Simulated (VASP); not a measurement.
# SnF3 (Fm-3m) in VASP: further runs

The runs below take SnF3 through single point, relaxation of cell and atoms, with r2SCAN.

Program: VASP 6.6.1. These are calculated values, not measurements. Logs are shortened: lines on timing, memory, paths and dates and some standing lists are left out, and cuts for length are marked.

## (1) The cell of the first run

It takes space group Fm-3m (No. 225, cubic). The conventional cell has a = 8.705 Å, b = 8.705 Å, c = 8.705 Å, α = 90.00°, β = 90.00°, γ = 90.00°. Sn (site symmetry m-3m) has 6 F at 2.37 Å within 3.1 Å. Sn (site symmetry m-3m) has 6 F at 1.98 Å within 2.6 Å. F (site symmetry 4mm) has 2 Sn at 1.98 to 2.37 Å within 2.6 Å.

## (2) Single point, r2SCAN

File POSCAR:

```
SnF3
1.0
    0.0000000000      4.3522805724      4.3522805724
    4.3522805724      0.0000000000      4.3522805724
    4.3522805724      4.3522805724      0.0000000000
Sn F
2 6
Direct
    0.0000000000      0.0000000000      0.0000000000
    0.5000000000      0.5000000000      0.5000000000
    0.7272979829      0.2727020171      0.2727020171
    0.2727020171      0.7272979829      0.2727020171
    0.2727020171      0.7272979829      0.7272979829
    0.7272979829      0.2727020171      0.7272979829
    0.2727020171      0.2727020171      0.7272979829
    0.7272979829      0.7272979829      0.2727020171
```

File INCAR.step1:

```
PREC = Accurate
ENCUT = 520
ISMEAR = 0
SIGMA = 0.02
LREAL = F
LASPH = T
NELM = 100
NBANDS = 45
GGA = PE
ALGO = Normal
EDIFF = 1E-4
LWAVE = T
LCHARG = F
```

File INCAR.step2:

```
PREC = Accurate
ENCUT = 520
EDIFF = 1E-6
ISMEAR = 0
SIGMA = 0.02
LREAL = F
LASPH = T
NELM = 100
ALGO = Normal
ISIF = 2
LWAVE = F
LCHARG = F
METAGGA = R2SCAN
LMIXTAU = T
NBANDS = 45
ISTART = 1
```

File KPOINTS:

```
Automatic mesh
0
Gamma
  4 4 4
```

Potentials or basis: VASP PAW PBE potentials, release 64 (Sn_d, F).

Started as:

```console
> cat potpaw_PBE.64/Sn_d/POTCAR potpaw_PBE.64/F/POTCAR > POTCAR
> cp INCAR.step1 INCAR
> mpirun -np 1 vasp_std > vasp.out
> cp INCAR.step2 INCAR
> mpirun -np 1 vasp_std > vasp.out
```

OUTCAR:

```text
PREC = Accurate
   ENCUT = 520
   EDIFF = 1E-6
   ISMEAR = 0
   LREAL = F
   LASPH = T
   NELM = 100
   ISIF = 2
   METAGGA = R2SCAN
   ISTART = 1

 ion  position               nearest neighbor table
   1  0.000  0.000  0.000-   3 2.37   4 2.37   5 2.37   6 2.37   7 2.37   8 2.37
   2  0.500  0.500  0.500-   3 1.98   4 1.98   5 1.98   6 1.98   7 1.98   8 1.98
   3  0.727  0.273  0.273-   2 1.98   1 2.37
   4  0.273  0.727  0.273-   2 1.98   1 2.37
   5  0.273  0.727  0.727-   2 1.98   1 2.37
   6  0.727  0.273  0.727-   2 1.98   1 2.37
   7  0.273  0.273  0.727-   2 1.98   1 2.37
   8  0.727  0.727  0.273-   2 1.98   1 2.37

  LATTYP: Found a face centered cubic cell.
 ALAT       =     8.7045611448

  Lattice vectors:

 A1 = (   0.0000000000,   4.3522805724,   4.3522805724)
 A2 = (   4.3522805724,   0.0000000000,   4.3522805724)
 A3 = (   4.3522805724,   4.3522805724,   0.0000000000)

Analysis of symmetry for initial positions (statically):
=====================================================================
 Subroutine PRICEL returns:
 Original cell was already a primitive cell.

 Routine SETGRP: Setting up the symmetry group for a
 face centered cubic supercell.

 Subroutine GETGRP returns: Found 48 space group operations
 (whereof 48 operations were pure point group operations)
 out of a pool of 48 trial point group operations.

The static configuration has the point symmetry O_h .

Analysis of symmetry for dynamics (positions and initial velocities):
=====================================================================
 Subroutine PRICEL returns:
 Original cell was already a primitive cell.

 Routine SETGRP: Setting up the symmetry group for a
 face centered cubic supercell.

 Subroutine GETGRP returns: Found 48 space group operations
 (whereof 48 operations were pure point group operations)
 out of a pool of 48 trial point group operations.

The dynamic configuration has the point symmetry O_h .

 Subroutine INISYM returns: Found 48 space group operations
 (whereof 48 operations are pure point group operations),
 and found     1 'primitive' translations

----------------------------------------------------------------------------------------

                                     Primitive cell

  volume of cell :     164.8848

  direct lattice vectors                    reciprocal lattice vectors
     0.000000000  4.352280572  4.352280572    -0.114882299  0.114882299  0.114882299
     4.352280572  0.000000000  4.352280572     0.114882299 -0.114882299  0.114882299
     4.352280572  4.352280572  0.000000000     0.114882299  0.114882299 -0.114882299

  length of vectors
     6.155054213  6.155054213  6.155054213     0.198981980  0.198981980  0.198981980

  position of ions in fractional coordinates (direct lattice)
     0.000000000  0.000000000  0.000000000
     0.500000000  0.500000000  0.500000000
     0.727297983  0.272702017  0.272702017
     0.272702017  0.727297983  0.272702017
     0.272702017  0.727297983  0.727297983
     0.727297983  0.272702017  0.727297983
     0.272702017  0.272702017  0.727297983
     0.727297983  0.727297983  0.272702017

  ion indices of the primitive-cell ions
   primitive index   ion index
                 1           1
                 2           2
                 3           3
                 4           4
                 5           5
                 6           6
                 7           7
                 8           8

----------------------------------------------------------------------------------------

 KPOINTS: Automatic mesh

Automatic generation of k-mesh.
 Grid dimensions read from file:
 generate k-points for:    4    4    4

 Generating k-lattice:

  Cartesian coordinates                     Fractional coordinates (reciprocal lattice)
    -0.028720575  0.028720575  0.028720575     0.250000000  0.000000000  0.000000000
     0.028720575 -0.028720575  0.028720575     0.000000000  0.250000000  0.000000000
     0.028720575  0.028720575 -0.028720575     0.000000000  0.000000000  0.250000000

  Length of vectors
     0.049745495  0.049745495  0.049745495

  Shift w.r.t. Gamma in fractional coordinates (k-lattice)
     0.000000000  0.000000000  0.000000000

 Subroutine IBZKPT returns following result:
 ===========================================

 Found      8 irreducible k-points:

 Following reciprocal coordinates:
            Coordinates               Weight
  0.000000  0.000000  0.000000      1.000000
  0.250000  0.000000  0.000000      8.000000
  0.500000  0.000000  0.000000      4.000000
  0.250000  0.250000  0.000000      6.000000
  0.500000  0.250000  0.000000     24.000000
 -0.250000  0.250000  0.000000     12.000000
  0.500000  0.500000  0.000000      3.000000
 -0.250000  0.500000  0.250000      6.000000
   k-points           NKPTS =      8   k-points in BZ     NKDIM =      8   number of bands    NBANDS=     45
   number of dos      NEDOS =    301   number of ions     NIONS =      8
   total plane-waves  NPLWV = 110592
   dimension x,y,z NGX =    48 NGY =   48 NGZ =   48
   dimension x,y,z NGXF=    96 NGYF=   96 NGZF=   96
   ions per type =               2   6
   NGX,Y,Z   is equivalent  to a cutoff of  12.96, 12.96, 12.96 a.u.
   NGXF,Y,Z  is equivalent  to a cutoff of  25.93, 25.93, 25.93 a.u.
 SYSTEM =  unknown system
   PREC   = accura    normal or accurate (medium, high low for compatibility)
   ISTART =      1    job   : 0-new  1-cont  2-samecut
   ICHARG =      0    charge: 1-file 2-atom 10-const
   ISPIN  =      1    spin polarized calculation?
   LNONCOLLINEAR =      F non collinear calculations
   LSORBIT =      F    spin-orbit coupling
   LASPH  =      T    aspherical Exc in radial PAW
   ENCUT  =  520.0 eV  38.22 Ry    6.18 a.u.  11.44 11.44 11.44*2*pi/ulx,y,z
   NELM   =    100;   NELMIN=  2; NELMDL=  0     # of ELM steps
   EDIFF  = 0.1E-05   stopping-criterion for ELM
   LREAL  =      F    real-space projection
   EDIFFG = 0.1E-04   stopping-criterion for IOM
   NSW    =      0    number of steps for IOM
   IBRION =     -1    ionic relax: 0-MD 1-quasi-New 2-CG
   NFREE  =      0    steps in history (QN), initial steepest desc. (CG)
   ISIF   =      2    stress and relaxation
   ISYM   =      2    0-nonsym 1-usesym 2-fastsym
   POTIM  = 0.5000    time-step for ionic-motion
   TEBEG  =    0.0;   TEEND  =   0.0 temperature during run
   PSTRESS=    0.0 pullay stress
   NELECT =      70.0000    total number of electrons
   NUPDOWN=      -1.0000    fix difference up-down
   EMIN   =  10.00;   EMAX   =-10.00  energy-range for DOS
   EFERMI =   0.00;   METHOD = LEGACY
   ISMEAR =     0;   SIGMA  =   0.02  broadening in eV -4-tet -1-fermi 0-gaus
   EFERMI_NEDOS =   21; number of points for ismear=-14 and -15
   IALGO  =     38    algorithm
   IMIX   =      4    mixing-type and parameters
     AMIX     =   0.40;   BMIX     =  1.00
     AMIX_MAG =   1.60;   BMIX_MAG =  1.00
  volume/ion in A,a.u.               =      20.61       139.09
  Fermi-wavevector in a.u.,A,eV,Ry     =   1.230403  2.325124 20.597737  1.513891
  Thomas-Fermi vector in A             =   2.365253
   LORBIT       =      0    0 simple, 1 ext, 2 COOP (PROOUT), +10 PAW based schemes
   METAGGA = R2SCAN    functional components
   LHFCALC =     F    Hartree Fock is set to
   AEXX    =    0.0000 exact exchange contribution
   IVDW    =     0    specifies the selected vdW correction
   LEPSILON=     F    determine dielectric tensor
   LRPA    =     F    only Hartree local field effects (RPA)
 non-spin polarized calculation
 Gauss-broadening in eV      SIGMA  =   0.02
  energy-cutoff  :      520.00
  volume of cell :      164.88
 maximum number of plane-waves:      4477
 NGX is ok and might be reduce to    48
   NGX = 23   NGY = 23   NGZ = 23

 number of electron      69.9999959 magnetization

 Free energy of the ion-electron system (eV)
  ---------------------------------------------------
  ext. energy  EPLUGINS =         0.00000000
  ---------------------------------------------------
  free energy    TOTEN  =       -88.48208260 eV

  energy without entropy =      -88.48208260  energy(sigma->0) =      -88.48208260

 E-fermi :  -0.5602     XC(G=0):  -7.8949

 val. band max:       -0.7434282500   @ k =   0.5000   0.5000   0.0000
 cond. band min:       2.6476745158   @ k =   0.5000   0.0000   0.0000
 fundamental gap:      3.3911027658
 Fermi energy:        -0.5601720406

 k-point     1 :       0.0000    0.0000    0.0000
  band No.  band energies     occupation
      1     -25.2128      2.00000
      2     -25.2128      2.00000
      3     -25.0277      2.00000
      4     -24.5160      2.00000
      5     -24.5160      2.00000
      6     -24.5160      2.00000
[... 37 lines left out ...]
     44      10.3384      0.00000
     45      10.3698      0.00000

 k-point     2 :       0.2500    0.0000    0.0000
  band No.  band energies     occupation
      1     -25.2032      2.00000
      2     -25.2032      2.00000
      3     -25.0007      2.00000
      4     -24.5470      2.00000
      5     -24.5361      2.00000
      6     -24.5361      2.00000
[... 37 lines left out ...]
     44      10.4010      0.00000
     45      10.6579      0.00000

 k-point     3 :       0.5000    0.0000    0.0000
  band No.  band energies     occupation
      1     -25.1933      2.00000
      2     -25.1933      2.00000
      3     -24.9695      2.00000
      4     -24.5822      2.00000
      5     -24.5567      2.00000
      6     -24.5567      2.00000
[... 229 lines left out ...]
     44       9.9462      0.00000
     45      10.9719      0.00000

 k-point     8 :      -0.2500    0.5000    0.2500
  band No.  band energies     occupation
      1     -25.2270      2.00000
      2     -25.1994      2.00000
      3     -24.9859      2.00000
      4     -24.5649      2.00000
      5     -24.5195      2.00000
      6     -24.5195      2.00000
[... 37 lines left out ...]
     44      10.1232      0.00000
     45      10.5755      0.00000

------------------------ aborting loop because EDIFF is reached ----------------------------------------

  FORCE on cell =-STRESS in cart. coord.  units (eV):
  Direction    XX          YY          ZZ          XY          YZ          ZX
  --------------------------------------------------------------------------------------
  -------------------------------------------------------------------------------------
  Total        0.4172443      0.4172443      0.4172443      0.0000000      0.0000000     -0.0000000
  in kB        4.0543412      4.0543412      4.0543412      0.0000000      0.0000000     -0.0000000
  external PRESSURE =       4.0543412 kB  Pullay stress =       0.0000000 kB

 VOLUME and BASIS-vectors are now :
 -----------------------------------------------------------------------------
  energy-cutoff  :      520.00
  volume of cell :      164.88
      direct lattice vectors                 reciprocal lattice vectors
     0.000000000  4.352280572  4.352280572    -0.114882299  0.114882299  0.114882299
     4.352280572  0.000000000  4.352280572     0.114882299 -0.114882299  0.114882299
     4.352280572  4.352280572  0.000000000     0.114882299  0.114882299 -0.114882299

 POSITION                                       TOTAL-FORCE (eV/Angst)
 -----------------------------------------------------------------------------------
      0.00000      0.00000      0.00000        -0.000000      0.000000      0.000000
      4.35228      4.35228      4.35228         0.000000      0.000000      0.000000
      2.37375      4.35228      4.35228        -0.149525     -0.000000      0.000000
      4.35228      2.37375      4.35228        -0.000000     -0.149525      0.000000
      6.33081      4.35228      4.35228         0.149525     -0.000000      0.000000
      4.35228      6.33081      4.35228        -0.000000      0.149525      0.000000
      4.35228      4.35228      2.37375        -0.000000     -0.000000     -0.149525
      4.35228      4.35228      6.33081        -0.000000     -0.000000      0.149525
 -----------------------------------------------------------------------------------
    total drift:                                0.000000     -0.000000     -0.000000

  FREE ENERGIE OF THE ION-ELECTRON SYSTEM (eV)
  ---------------------------------------------------
  free  energy   TOTEN  =       -88.4820826035 eV

  energy  without entropy=      -88.4820826035  energy(sigma->0) =      -88.48208260
```

Run time: 9.2 min. Hardware: 1 thread of Oxide Virtual Turin-like, shared host; peak memory 0.34 GiB.

What came out:

* Free energy: -88.4821 eV
* Pressure: 0.4 GPa
* Largest force: 0.150 eV/Å
* Band gap on the k mesh: 3.39 eV (least direct gap 3.92 eV)

Forces on the atoms (eV/Å):
```
Sn   0.000  0.000  0.000
Sn   0.000  0.000  0.000
F   -0.150  0.000  0.000
F    0.000 -0.150  0.000
F    0.150  0.000  0.000
F    0.000  0.150  0.000
F    0.000  0.000 -0.150
F    0.000  0.000  0.150
```

Caveat: the PAW data sets were made with another functional, which shifts forces and pressure a little; spin-orbit coupling is left out, which moves the levels of the heavy elements.

## (3) Relaxation of cell and atoms, r2SCAN

POSCAR is that of step 2.

File INCAR.step1:

```
SYSTEM = SnF3
PREC = Accurate
ENCUT = 600
ISMEAR = 0
SIGMA = 0.02
LREAL = .FALSE.
LASPH = .TRUE.
NELM = 80
GGA = PE
ALGO = Normal
EDIFF = 1E-4
LWAVE = .TRUE.
LCHARG = .FALSE.
```

File INCAR.step2:

```
SYSTEM = SnF3
PREC = Accurate
ENCUT = 600
EDIFF = 1E-7
ISMEAR = 0
SIGMA = 0.02
LREAL = .FALSE.
LASPH = .TRUE.
NELM = 80
ALGO = Normal
ISIF = 3
LWAVE = .FALSE.
LCHARG = .FALSE.
METAGGA = R2SCAN
LMIXTAU = .TRUE.
IBRION = 2
NSW = 90
EDIFFG = -0.02
ISTART = 1
```

File KPOINTS:

```
Automatic mesh
0
G
  4 4 4
  0 0 0
```

Potentials or basis: VASP PAW PBE potentials, release 64 (Sn_d, F).

Started as:

```console
> cat potpaw_PBE.64/Sn_d/POTCAR potpaw_PBE.64/F/POTCAR > POTCAR
> cp INCAR.step1 INCAR
> mpirun -np 1 vasp_std > vasp.out
> cp INCAR.step2 INCAR
> mpirun -np 1 vasp_std > vasp.out
```

Run time: 38 min. Hardware: 1 thread of Oxide Virtual Turin-like, shared host; peak memory 0.39 GiB.

The run converged. Its results:

| Item | Value |
| --- | --- |
| Free energy | -88.5040 eV |
| Relaxed volume | 20.64 Å³/atom |
| Relaxed cell | a = 6.158 Å, b = 6.158 Å, c = 6.158 Å, α = 60.00°, β = 60.00°, γ = 60.00° |
| Space group after relaxing (to 0.1 Å) | Fm-3m (No. 225) |
| Energy gained by relaxing | 0.4 meV/atom |
| Ionic steps | 5 |
| Pressure after relaxing | -0.1 GPa |
| Largest force after relaxing | 0.010 eV/Å |
| Band gap on the k mesh | 3.29 eV (least direct gap 3.81 eV) |

Forces on the atoms (eV/Å):
```
Sn   0.000  0.000  0.000
Sn   0.000  0.000  0.000
F   -0.010  0.000  0.000
F    0.000 -0.010  0.000
F    0.010  0.000  0.000
F    0.000  0.010  0.000
F    0.000  0.000 -0.010
F    0.000  0.000  0.010
```

Step by step:
```
step  energy change (eV)  largest force (eV/Å)  pressure (GPa)  volume (Å³)
   1              0.0000                0.1500            0.34       164.88
   2             -0.0012                0.0706           -0.52       165.92
   3             -0.0025                0.0206           -0.17       165.48
   4             -0.0025                0.0232           -0.16       165.47
   5             -0.0029                0.0098           -0.06       165.10
```

Final structure:
```
Sn F
1.0
     0.00000    4.35416    4.35416
     4.35416    0.00000    4.35416
     4.35416    4.35416    0.00000
Sn F
2 6
Direct
  0.00000 0.00000 0.00000
  0.50000 0.50000 0.50000
  0.72794 0.27206 0.27206
  0.27206 0.72794 0.27206
  0.27206 0.72794 0.72794
  0.72794 0.27206 0.72794
  0.27206 0.27206 0.72794
  0.72794 0.72794 0.27206
```

Levels at points of the mesh, in eV from the valence-band top:
```tsv
k point	band 33	band 34	band 35	band 36	band 37	band 38
(0.00, 0.00, 0.00)	-2.89	-2.89	-2.17	5.49	5.81	5.81
(0.50, 0.00, 0.00)	-3.04	-2.99	-0.52	3.29	6.52	6.52
(0.50, 0.50, 0.00)	-3.17	-2.89	0.00	4.86	5.72	5.94
```

Caveat: the PAW data sets were made with another functional, which shifts forces and pressure a little; spin-orbit coupling is left out, which moves the levels of the heavy elements.
